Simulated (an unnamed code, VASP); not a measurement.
# ScPt3 (Pm-3m): VASP beside the unnamed code, part 2 of 2

Wanted: the spread between two codes on one cell, functional and k mesh. The cell is taken from a series of runs on this material, whose earlier steps may have relaxed, scaled, displaced or heated it; both programs get it as it stands.

VASP 6.6.1 and the unnamed code.

So far: Set-up; VASP: relaxation of cell and atoms, PBEsol.

## Step 3: unnamed code: relaxation of cell and atoms, PBEsol

Level of this step: the unnamed code beside VASP: Kohn-Sham DFT, plane waves, PBEsol (unnamed code).

The unnamed code runs on its default PAW (the set named soft_2) files.

The same cell, functional, mesh and smearing now go to the unnamed code.

input.yaml reads:

```yaml
crystal:
  lattice:
    - [3.9842365, 0.0, 0.0]
    - [0.0, 3.9842365, 0.0]
    - [0.0, 0.0, 3.9842365]
  atoms:
    - { symbol: Sc, position: [0.0, 0.0, 0.0] }
    - { symbol: Pt, position: [0.5, 0.5, 0.0] }
    - { symbol: Pt, position: [0.5, 0.0, 0.5] }
    - { symbol: Pt, position: [0.0, 0.5, 0.5] }
basis:
  ecutwfc: 420
  xc_grid: 2
hamiltonian:
  xc: pbesol
kpoints:
  mp_grid: { grid: [10, 10, 10] }
scf:
  occupations: { method: fermi_dirac, width: 0.05 }
  max_iter: 150
output:
  forces: true
  stress: true
relax:
  f_tol: 0.01
  max_steps: 60
  cell: {}
checkpoint:
  write: "../pbesol.run"
  compress: false
  write_wavefunctions: false
  write_every: 100000
```

Run with:

```sh
$ dft run input.yaml --threads 1 --pin off --max-ram 2355MiB --backend cpu --events-out ev --progress --plain --runs-dir out
```

Numbers of over 12 decimals in the logs are rounded to 6 here.

The log of the run:

```text
Engine: dft, aarch64-unknown-linux-gnu
Pseudopotentials: kind: paw
Pseudopotential: Sc, paw, valence charge 11, recommended cutoff 420 eV (normal), Sc.paw
Pseudopotential: Pt, paw, valence charge 18, recommended cutoff 420 eV (normal), Pt.paw
Functional definition: PBEsol
  exchange = pbesol_x
  correlation = pbesol_c
Crystal: 4 atoms, lattice volume = 63.246 Å³
Basis set: ecut = 420 eV, 1237 PW (Γ), exchange–correlation on 54×54×54 points (8 copies of the dense FFT grid, shifted against one another)
Bands: 39, of which v1, the nominal top of the filled ones, is band 33 counted from 1 (32 counted from 0)
Symmetry: 48 space group operations
Space group: Pm-3m (ITA 221), of the structure as read, at distance tolerance 4.0e-5 Å
k-points: 56 of 1000
Non-local potential: Sc, projectors of the file, l = 0: 3, l = 1: 2, l = 2: 3, l = 3: 1
Non-local potential: Pt, projectors of the file, l = 0: 3, l = 1: 2, l = 2: 2, l = 3: 1
PAW form: soft (Blöchl's): semilocal exchange-correlation on the pseudo side does not see the compensation charge
PAW frozen core: Sc, regenerated for the run's functional, and the local potential with it (the file was generated under x = pbe(κ = 0.804, μ = 0.219515), c = pbe(β = 0.066725))
PAW frozen core: Pt, regenerated for the run's functional, and the local potential with it (the file was generated under x = pbe(κ = 0.804, μ = 0.219515), c = pbe(β = 0.066725))
PAW one-centre angular grid: Sc, 590 points (default); XC on 64 Gauss nodes
PAW one-centre angular grid: Pt, 590 points (default); XC on 64 Gauss nodes
Initial density: superposition of atomic densities (neutral atoms: chi_scale 0, normalization atom), corrected by the library's trained network
Initial wavefunctions: pseudopotential atomic-orbital guess
Functional: x = pbesol(κ = 0.804, μ = 0.123457), c = pbesol(β = 0.046)
SCF iter   1: F=—  HF=-39267.095094 eV  |F-HF|=—  |Δ(HF+E_count)|=         —  Δρ=8.62e-3  dr2=6.70e-2  ethr=1.77e-3  ⟨swp⟩=5.2  Hψ=6810  notcnv=0
preconditioner: auto → Kerker (q_TF=auto, 2.741 Å⁻¹)  [metal: Δε(μ)=0.038 eV  Ē_g=9.909 eV  σ=0.050 eV  W_gap=0.19  n_scr=26 (ndim 8)  ℏωp=29.2 eV  f_vac=0.000  D(μ)=2.41/eV (n_scr^D=18)]
SCF iter   2: F=—  HF=-39267.086820 eV  |F-HF|=—  |Δ(HF+E_count)|=   8.27e-3  Δρ=4.18e-3  dr2=1.78e-2  ethr=1.03e-4  ⟨swp⟩=2.1  Hψ=3017  notcnv=0  defer=62
SCF iter   3: F=—  HF=-39267.083780 eV  |F-HF|=—  |Δ(HF+E_count)|=   3.04e-3  Δρ=8.23e-4  dr2=7.65e-4  ethr=2.75e-5  ⟨swp⟩=2.0  Hψ=2707  notcnv=0  defer=62
SCF iter   4: F=—  HF=-39267.083622 eV  |F-HF|=—  |Δ(HF+E_count)|=   1.58e-4  Δρ=1.81e-4  dr2=5.10e-5  ethr=1.18e-6  ⟨swp⟩=2.1  Hψ=3051  notcnv=0  defer=62
SCF iter   5: F=—  HF=-39267.083598 eV  |F-HF|=—  |Δ(HF+E_count)|=   2.42e-5  Δρ=4.52e-5  dr2=9.24e-7  ethr=7.85e-8  ⟨swp⟩=2.1  Hψ=2813  notcnv=0  defer=62
SCF iter   6: F=-39267.083597 eV  HF=-39267.083597 eV  |F-HF|=4.17e-8  |Δ(HF+E_count)|=   2.23e-7  Δρ=9.83e-6  dr2=7.31e-8  ethr=1.54e-10  ⟨swp⟩=4.0  Hψ=6971  notcnv=0
SCF 1 converged in 6 iterations: F = -39267.083597 eV  dr2 = 7.31e-8
  greatest PAW one-centre occupation: 1.000 electrons in one spin orbital (limit 2), on the Pt atom at site 3 (counted from 0), in its partial waves of l = 0
relax step   1: F+E_penalty+E_count = -39267.08359724 eV  Δ(F+E_penalty+E_count) = +0.000e0 eV  max|allowed force component| = 5.765e-29 eV/Å  Δτ_max = 0.0000 Å  P = -5.303 GPa  Ω = 63.246 Å³  (6 SCF iters, dr2 threshold 1.00e-7 eV, accepted)
[...]
relax step   2: F+E_penalty+E_count = -39267.01061223 eV  Δ(F+E_penalty+E_count) = +7.299e-2 eV  max|allowed force component| = 1.538e-29 eV/Å  Δτ_max = 0.0000 Å  P = +11.998 GPa  Ω = 58.884 Å³  energy of the carried Pulay correction = +1.431e-3 eV  (6 SCF iters, dr2 threshold 4.00e-7 eV, rejected (line search))
[...]
relax step   3: F+E_penalty+E_count = -39267.11004651 eV  Δ(F+E_penalty+E_count) = -2.645e-2 eV  max|allowed force component| = 4.786e-29 eV/Å  Δτ_max = 0.0000 Å  P = -0.519 GPa  Ω = 61.842 Å³  energy of the carried Pulay correction = +4.498e-4 eV  (9 SCF iters, accepted)
[...]
relax step   4: F+E_penalty+E_count = -39267.11032136 eV  Δ(F+E_penalty+E_count) = -2.749e-4 eV  max|allowed force component| = 1.791e-29 eV/Å  Δτ_max = 0.0000 Å  P = -0.006 GPa  Ω = 61.702 Å³  energy of the carried Pulay correction = +4.951e-4 eV  (6 SCF iters, dr2 threshold 4.00e-7 eV, accepted)
[...]
relax step   5: F+E_penalty+E_count = -39267.10979010 eV  Δ(F+E_penalty+E_count) = +5.313e-4 eV  max|allowed force component| = 7.831e-30 eV/Å  Δτ_max = 0.0000 Å  P = +0.001 GPa  Ω = 61.702 Å³  stress off target by 6.16e-4 GPa  SCF on the basis re-selected at this cell (its energy is not comparable with the rows above)  (8 SCF iters)
basis re-selected at this cell: Δ(F+E_penalty+E_count) = +5.313e-4 eV, ΔP = +0.007 GPa vs the last step (what re-selecting the basis moved, of the pressure what is left beyond the Pulay correction that the steps carried, after the strain that the cell walked since its last selection, with what the two solves' SCF thresholds leave and, on support functions, any second-order correction that the steps lacked; it is no m [...]
SCF converged after 8 iterations
Free energy (F): -39267.109790 eV
Harris-Foulkes:  -39267.109790 eV  (|F-HF|=7.28e-12)
Internal energy: -39267.090405 eV  (E = F + TS)
E sigma→0 (E₀):  -39267.100098 eV
Entropy (-TS):   -0.019385 eV (-4.846 meV/atom)
Fermi energy:    20.740221 eV
--- Per-component energies (eV) ---
  E_band       = -564.561197
  E_kinetic    = 2180.915648
  E_local      = -5383.888679  (includes V_loc(G=0)·N_el)
  E_nonlocal   = 688.398444
  E_hartree    = 1990.423368
  E_xc         = -888.859456
  E_vxc        = -1041.738709  (∫ρ·V_xc dr)
  E_paw        = -28880.451383  (= ΣΔE_a)
  E_vpaw       = -989.095223  (= ΣTr[D̂ρ^β])
  E_aug_tail   = 0.000588  (compensation charges beyond the density's cutoff)
  E_ewald      = -8974.618903
  E_core_change = 0.989969  (= ΣΔE_core)
  E_smearing   = -0.019385  (= −TS)
  E_closure    = -0.000000  (closes the sum)
  Σ components = -39267.109790   (vs F -39267.109790, Δ=0.00e0)
--- Forces (eV/Å), atoms counted from 1 ---
  atom   1  Sc    -0.00000000     0.00000000     0.00000000
  atom   2  Pt     0.00000000     0.00000000    -0.00000000
  atom   3  Pt     0.00000000    -0.00000000    -0.00000000
  atom   4  Pt     0.00000000     0.00000000     0.00000000
  max |Σ_I F_I| component: 2.09e-29 eV/Å
--- Stress (GPa, compression-positive) ---
        0.000616       0.000000       0.000000
        0.000000       0.000616       0.000000
        0.000000       0.000000       0.000616
  P = ⅓ Tr σ = 0.0006 GPa (0.006 kbar)
--- Relaxed structure (4 steps of the walk, 3 accepted, 1 SCFs on fresh bases) ---
  F+E_penalty+E_count = -39267.10979010 eV   max|allowed force component| = 7.831e-30 eV/Å   (the final SCF, on the basis selected at the relaxed cell)
  cell:  # Å, volume = 61.7023 Å³
    - [3.951546, 0, 0]
    - [0, 3.951546, 0.0]
    - [0, 0.0, 3.951546]
  atoms:
    - { symbol: Sc, position: [0, 0, 0] }
    - { symbol: Pt, position: [0.5, 0.5, 0] }
    - { symbol: Pt, position: [0.5, 0, 0.5] }
    - { symbol: Pt, position: [0, 0.5, 0.5] }
```

Run time: 35 s. Hardware: 1 thread of Arm Neoverse V1, shared host; peak memory 0.4 GiB.

Reading the cycles: dr2 is the Hartree energy of the density residual (eV), the measure of convergence; HF is the Harris–Foulkes estimate of the energy, which meets the free energy F at convergence.

## Step 4: Side by side

Known differences besides the potentials themselves: the data sets hold 65 valence electrons in the unnamed code (on its default PAW (the set named soft_2) files) and 41 in VASP; the cutoff is 420 eV in the unnamed code and 600 eV in VASP; the unnamed code makes its cores anew for this functional, VASP keeps those of its PBE data sets; the unnamed code adds a Pulay correction to the stress that steers its cell, VASP none. Total energies have different zeros and are not compared.

The two programs side by side:

| quantity | unnamed code | VASP | difference |
| --- | --- | --- | --- |
| volume (Å³) | 61.70 | 61.76 | -0.09 % |
| edge a after relaxation, in the typed setting (Å) | 3.951 | 3.953 | -0.03 % |

## Step 5: Outcome

| Item | Value |
| --- | --- |
| difference in volume (relaxation of cell and atoms, PBEsol) | -0.086 % |

The difference in volume is -0.086 % (relaxation of cell and atoms, PBEsol), within the 1.2 % picked in this series as the mark of a large difference, as far as the stopping tolerances let one tell. The data sets hold unlike numbers of valence electrons (65 in the unnamed code and 41 in VASP), so part of the differences may come from the potentials. How closely two codes agree says nothing of how well the functional describes the real material.

[Lines on the potential files, build, host, timing and source positions are cut from VASP's logs without a mark.]

[Logs are printed without paths, hosts, clocks, repeated set-up lines and the standing remarks that a program may print on its own settings, such as how far it seeks lower states.]

[Hosts, paths, dates, database ids (printed as entryN), source tags and the programs' standing remarks are cut or masked in the printed files.]

[VASP runs that did not converge can be left out without a line of their own.]
